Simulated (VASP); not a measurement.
# TaRu (P4mm) in VASP: a series of runs

One crystal, TaRu, is run at these levels: PBE; tasks: single point.

Program: VASP 6.6.1. These are calculated values, not measurements. Logs are shortened: lines on timing, memory, paths and dates and some standing lists are left out, and cuts for length are marked.

## Step 1: The cell of the first run

It takes space group P4mm (No. 99, tetragonal). Conventional cell: a = 3.053 Å, b = 3.053 Å, c = 3.389 Å, α = 90.00°, β = 90.00°, γ = 90.00°. Around Ta (site symmetry 4mm) lie 8 Ru at 2.60 to 2.91 Å. Ru (site symmetry 4mm) has 8 Ta at 2.60 to 2.91 Å as nearest neighbours.

## Step 2: Single point, PBE (all Ta atoms moved -0.250 Å, as atom 1 along Cartesian [0 0 1])

INCAR reads:

```
SYSTEM = TaRu
ALGO     = Fast           ! electronic algorithm
EDIFF    = 1E-7           ! SCF threshold, eV
ENCUT    = 520            ! plane-wave cutoff, eV
GGA      = PE             ! functional
ISIF     = 2              ! what is computed and relaxed
ISMEAR   = 0              ! smearing method
LASPH    = .TRUE.         ! aspherical terms in the spheres
LCHARG   = .FALSE.        ! write CHGCAR
LREAL    = .FALSE.        ! projectors in reciprocal space
LWAVE    = .FALSE.        ! write WAVECAR
NBANDS   = 20             ! bands
NELM     = 100            ! most SCF steps
PREC     = Accurate       ! precision mode
SIGMA    = 0.15           ! smearing width, eV
```

KPOINTS reads:

```
k-points
0
G
  16 16 14
  0 0 0
```

POSCAR reads:

```
TaRu
1.0
    3.0530000000      0.0000000000      0.0000000000
    0.0000000000      3.0530000000      0.0000000000
    0.0000000000      0.0000000000      3.3890000000
Ta Ru
1 1
Direct
    0.5000000000      0.5000000000      0.4262319268
    0.0000000000      0.0000000000      0.0000000000
```

Potentials or basis: VASP PAW PBE potentials, release 64 (Ta_pv, Ru_pv).

On the command line:

```console
cat potpaw_PBE.64/Ta_pv/POTCAR potpaw_PBE.64/Ru_pv/POTCAR > POTCAR
mpirun -np 1 vasp_std > vasp.out
```

OUTCAR:

```text
SYSTEM = TaRu
   EDIFF = 1E-7
   ENCUT = 520
   GGA = PE
   ISIF = 2
   ISMEAR = 0
   LASPH = .TRUE.
   LREAL = .FALSE.
   NELM = 100
   PREC = Accurate

 ion  position               nearest neighbor table
   1  0.500  0.500  0.426-   2 2.60   2 2.60   2 2.60   2 2.60   2 2.91   2 2.91   2 2.91   2 2.91

   2  0.000  0.000  0.000-   1 2.60   1 2.60   1 2.60   1 2.60   1 2.91   1 2.91   1 2.91   1 2.91

  LATTYP: Found a simple tetragonal cell.
 ALAT       =     3.0530000000
 C/A-ratio  =     1.1100556829

  Lattice vectors:

 A1 = (   3.0530000000,   0.0000000000,   0.0000000000)
 A2 = (   0.0000000000,   3.0530000000,   0.0000000000)
 A3 = (   0.0000000000,   0.0000000000,   3.3890000000)

Analysis of symmetry for initial positions (statically):
=====================================================================
 Subroutine PRICEL returns:
 Original cell was already a primitive cell.

 Routine SETGRP: Setting up the symmetry group for a
 simple tetragonal supercell.

 Subroutine GETGRP returns: Found  8 space group operations
 (whereof  8 operations were pure point group operations)
 out of a pool of 16 trial point group operations.

The static configuration has the point symmetry C_4v.

Analysis of symmetry for dynamics (positions and initial velocities):
=====================================================================
 Subroutine PRICEL returns:
 Original cell was already a primitive cell.

 Routine SETGRP: Setting up the symmetry group for a
 simple tetragonal supercell.

 Subroutine GETGRP returns: Found  8 space group operations
 (whereof  8 operations were pure point group operations)
 out of a pool of 16 trial point group operations.

The dynamic configuration has the point symmetry C_4v.

 Subroutine INISYM returns: Found  8 space group operations
 (whereof  8 operations are pure point group operations),
 and found     1 'primitive' translations

----------------------------------------------------------------------------------------

                                     Primitive cell

  volume of cell :      31.5882

  direct lattice vectors                    reciprocal lattice vectors
     3.053000000  0.000000000  0.000000000     0.327546675  0.000000000  0.000000000
     0.000000000  3.053000000  0.000000000     0.000000000  0.327546675  0.000000000
     0.000000000  0.000000000  3.389000000     0.000000000  0.000000000  0.295072293

  length of vectors
     3.053000000  3.053000000  3.389000000     0.327546675  0.327546675  0.295072293

  position of ions in fractional coordinates (direct lattice)
     0.500000000  0.500000000  0.426231927
     0.000000000  0.000000000  0.000000000

  ion indices of the primitive-cell ions
   primitive index   ion index
                 1           1
                 2           2

----------------------------------------------------------------------------------------

 KPOINTS: k-points

Automatic generation of k-mesh.
 Grid dimensions read from file:
 generate k-points for:   16   16   14

 Generating k-lattice:

  Cartesian coordinates                     Fractional coordinates (reciprocal lattice)
     0.020471667  0.000000000  0.000000000     0.062500000  0.000000000  0.000000000
     0.000000000  0.020471667  0.000000000     0.000000000  0.062500000  0.000000000
     0.000000000  0.000000000  0.021076592     0.000000000  0.000000000  0.071428571

  Length of vectors
     0.020471667  0.020471667  0.021076592

  Shift w.r.t. Gamma in fractional coordinates (k-lattice)
     0.000000000  0.000000000  0.000000000

 Subroutine IBZKPT returns following result:
 ===========================================

 Found    360 irreducible k-points:

 Following reciprocal coordinates:
            Coordinates               Weight
  0.000000  0.000000  0.000000      1.000000
  0.062500  0.000000  0.000000      4.000000
  0.125000  0.000000  0.000000      4.000000
  0.187500  0.000000  0.000000      4.000000
  0.250000  0.000000  0.000000      4.000000
  0.312500  0.000000  0.000000      4.000000
[... 16 lines left out ...]
  0.437500  0.125000  0.000000      8.000000
  0.500000  0.125000  0.000000      4.000000
 [... further k-points ...]
   k-points           NKPTS =    360   k-points in BZ     NKDIM =    360   number of bands    NBANDS=     20
   number of dos      NEDOS =    301   number of ions     NIONS =      2
   total plane-waves  NPLWV =  16128
   dimension x,y,z NGX =    24 NGY =   24 NGZ =   28
   dimension x,y,z NGXF=    48 NGYF=   48 NGZF=   56
   ions per type =               1   1
   NGX,Y,Z   is equivalent  to a cutoff of  13.07, 13.07, 13.74 a.u.
   NGXF,Y,Z  is equivalent  to a cutoff of  26.14, 26.14, 27.47 a.u.
 SYSTEM =  TaRu
   PREC   = accura    normal or accurate (medium, high low for compatibility)
   ISTART =      0    job   : 0-new  1-cont  2-samecut
   ICHARG =      2    charge: 1-file 2-atom 10-const
   ISPIN  =      1    spin polarized calculation?
   LNONCOLLINEAR =      F non collinear calculations
   LSORBIT =      F    spin-orbit coupling
   LASPH  =      T    aspherical Exc in radial PAW
   ENCUT  =  520.0 eV  38.22 Ry    6.18 a.u.   5.68  5.68  6.30*2*pi/ulx,y,z
   NELM   =    100;   NELMIN=  2; NELMDL= -5     # of ELM steps
   EDIFF  = 0.1E-06   stopping-criterion for ELM
   LREAL  =      F    real-space projection
   EDIFFG = 0.1E-05   stopping-criterion for IOM
   NSW    =      0    number of steps for IOM
   IBRION =     -1    ionic relax: 0-MD 1-quasi-New 2-CG
   NFREE  =      0    steps in history (QN), initial steepest desc. (CG)
   ISIF   =      2    stress and relaxation
   ISYM   =      2    0-nonsym 1-usesym 2-fastsym
   POTIM  = 0.5000    time-step for ionic-motion
   TEBEG  =    0.0;   TEEND  =   0.0 temperature during run
   PSTRESS=    0.0 pullay stress
   NELECT =      25.0000    total number of electrons
   NUPDOWN=      -1.0000    fix difference up-down
   EMIN   =  10.00;   EMAX   =-10.00  energy-range for DOS
   EFERMI =   0.00;   METHOD = LEGACY
   ISMEAR =     0;   SIGMA  =   0.15  broadening in eV -4-tet -1-fermi 0-gaus
   EFERMI_NEDOS =   21; number of points for ismear=-14 and -15
   IALGO  =     68    algorithm
   IMIX   =      4    mixing-type and parameters
     AMIX     =   0.40;   BMIX     =  1.00
     AMIX_MAG =   1.60;   BMIX_MAG =  1.00
  volume/ion in A,a.u.               =      15.79       106.58
  Fermi-wavevector in a.u.,A,eV,Ry     =   1.514304  2.861620 31.199751  2.293117
  Thomas-Fermi vector in A             =   2.623980
   LORBIT       =      0    0 simple, 1 ext, 2 COOP (PROOUT), +10 PAW based schemes
   GGA     = PE    functional components
   LHFCALC =     F    Hartree Fock is set to
   AEXX    =    0.0000 exact exchange contribution
   IVDW    =     0    specifies the selected vdW correction
   LEPSILON=     F    determine dielectric tensor
   LRPA    =     F    only Hartree local field effects (RPA)
 non-spin polarized calculation
 RMM-DIIS sequential band-by-band and
 Gauss-broadening in eV      SIGMA  =   0.15
  energy-cutoff  :      520.00
  volume of cell :       31.59
 maximum number of plane-waves:       870
 NGX is ok and might be reduce to    24
   NGX = 11   NGY = 11   NGZ = 13

 number of electron      25.0000007 magnetization

 Free energy of the ion-electron system (eV)
  ---------------------------------------------------
  ext. energy  EPLUGINS =         0.00000000
  ---------------------------------------------------
  free energy    TOTEN  =       -21.46573706 eV

  energy without entropy =      -21.44518183  energy(sigma->0) =      -21.45545945

 E-fermi :   9.3627     XC(G=0): -13.2399

 val. band max:        9.3588739878   @ k =   0.4375   0.1250   0.2143
 cond. band min:       9.3659466923   @ k =   0.3750   0.0625   0.2857
 fundamental gap:      0.0070727045
 Fermi energy:         9.3627258651

 k-point     1 :       0.0000    0.0000    0.0000
  band No.  band energies     occupation
      1     -33.6302      2.00000
      2     -33.6302      2.00000
      3     -33.5967      2.00000
      4     -25.4413      2.00000
      5     -25.2930      2.00000
      6     -25.2930      2.00000
[... 12 lines left out ...]
     19      18.7986      0.00000
     20      18.7986      0.00000

 k-point     2 :       0.0625    0.0000    0.0000
  band No.  band energies     occupation
      1     -33.6361      2.00000
      2     -33.6292      2.00000
      3     -33.5959      2.00000
      4     -25.4406      2.00000
      5     -25.3115      2.00000
      6     -25.2927      2.00000
[... 12 lines left out ...]
     19      18.4470      0.00000
     20      19.1749      0.00000

 k-point     3 :       0.1250    0.0000    0.0000
  band No.  band energies     occupation
      1     -33.6529      2.00000
      2     -33.6265      2.00000
      3     -33.5935      2.00000
      4     -25.4386      2.00000
      5     -25.3638      2.00000
      6     -25.2917      2.00000
[... 12 lines left out ...]
     19      18.0560      0.00000
     20      20.1196      0.00000

 k-point     4 :       0.1875    0.0000    0.0000
  band No.  band energies     occupation
      1     -33.6780      2.00000
      2     -33.6223      2.00000
      3     -33.5899      2.00000
      4     -25.4415      2.00000
      5     -25.4353      2.00000
      6     -25.2901      2.00000
[... 12 lines left out ...]
     19      19.0770      0.00000
     20      21.3687      0.00000

 k-point     5 :       0.2500    0.0000    0.0000
  band No.  band energies     occupation
      1     -33.7074      2.00000
      2     -33.6174      2.00000
      3     -33.5858      2.00000
      4     -25.5312      2.00000
      5     -25.4321      2.00000
      6     -25.2884      2.00000
[... 12 lines left out ...]
     19      19.9829      0.00000
     20      20.2089      0.00000
[... 353 lines left out ...]
      6     -25.3468      2.00000
[... 12 lines left out ...]
     19      21.6528      0.00000
     20      21.7976      0.00000

 k-point    22 :       0.3750    0.1250    0.0000
  band No.  band energies     occupation
      1     -33.7616      2.00000
      2     -33.6354      2.00000
      3     -33.5744      2.00000
      4     -25.6817      2.00000
      5     -25.4214      2.00000
      6     -25.3433      2.00000
[... 12 lines left out ...]
     19      19.9902      0.00000
     20      22.2692      0.00000

 k-point    23 :       0.4375    0.1250    0.0000
  band No.  band energies     occupation
      1     -33.7785      2.00000
      2     -33.6333      2.00000
      3     -33.5719      2.00000
      4     -25.7291      2.00000
      5     -25.4194      2.00000
      6     -25.3410      2.00000
[... 12 lines left out ...]
     19      19.9879      0.00000
     20      22.4128      0.00000

 k-point    24 :       0.5000    0.1250    0.0000
  band No.  band energies     occupation
      1     -33.7844      2.00000
      2     -33.6326      2.00000
      3     -33.5711      2.00000
      4     -25.7456      2.00000
      5     -25.4186      2.00000
      6     -25.3402      2.00000
[... 12 lines left out ...]
     19      20.9014      0.00000
     20      22.4032      0.00000

 [... further k-points ...]

------------------------ aborting loop because EDIFF is reached ----------------------------------------

  FORCE on cell =-STRESS in cart. coord.  units (eV):
  Direction    XX          YY          ZZ          XY          YZ          ZX
  --------------------------------------------------------------------------------------
  -------------------------------------------------------------------------------------
  Total        1.6237189      1.6237189      1.8463337      0.0000000      0.0000000      0.0000000
  in kB       82.3561925     82.3561925     93.6473733      0.0000000      0.0000000      0.0000000
  external PRESSURE =      86.1199194 kB  Pullay stress =       0.0000000 kB

 VOLUME and BASIS-vectors are now :
 -----------------------------------------------------------------------------
  energy-cutoff  :      520.00
  volume of cell :       31.59
      direct lattice vectors                 reciprocal lattice vectors
     3.053000000  0.000000000  0.000000000     0.327546675  0.000000000  0.000000000
     0.000000000  3.053000000  0.000000000     0.000000000  0.327546675  0.000000000
     0.000000000  0.000000000  3.389000000     0.000000000  0.000000000  0.295072293

 POSITION                                       TOTAL-FORCE (eV/Angst)
 -----------------------------------------------------------------------------------
      1.52650      1.52650      1.44450         0.000000      0.000000      1.749251
      0.00000      0.00000      0.00000         0.000000      0.000000     -1.749251
 -----------------------------------------------------------------------------------
    total drift:                                0.000000      0.000000     -0.000144

  FREE ENERGIE OF THE ION-ELECTRON SYSTEM (eV)
  ---------------------------------------------------
  free  energy   TOTEN  =       -21.4657370593 eV

  energy  without entropy=      -21.4451818308  energy(sigma->0) =      -21.45545945
```

It took 1.9 min on 1 thread of Intel Xeon 6975P-C (Granite Rapids), shared host; peak memory 0.32 GiB.

What came out:

- Free energy: -21.4657 eV
- Pressure: 8.6 GPa
- Largest force: 1.749 eV/Å
- Band gap on the k mesh: none (metal or under the smearing width)

Forces in eV/Å, atoms in the order of the input:
```
Ta   0.000  0.000  1.749
Ru   0.000  0.000 -1.749
```

Caveat: forces of over 1 eV/Å show positions far from the minimum, so gaps and moduli don't describe the material at rest. The run has no spin-orbit coupling, so splittings on Ta are missing.

(Continued in part 2 of 2.)
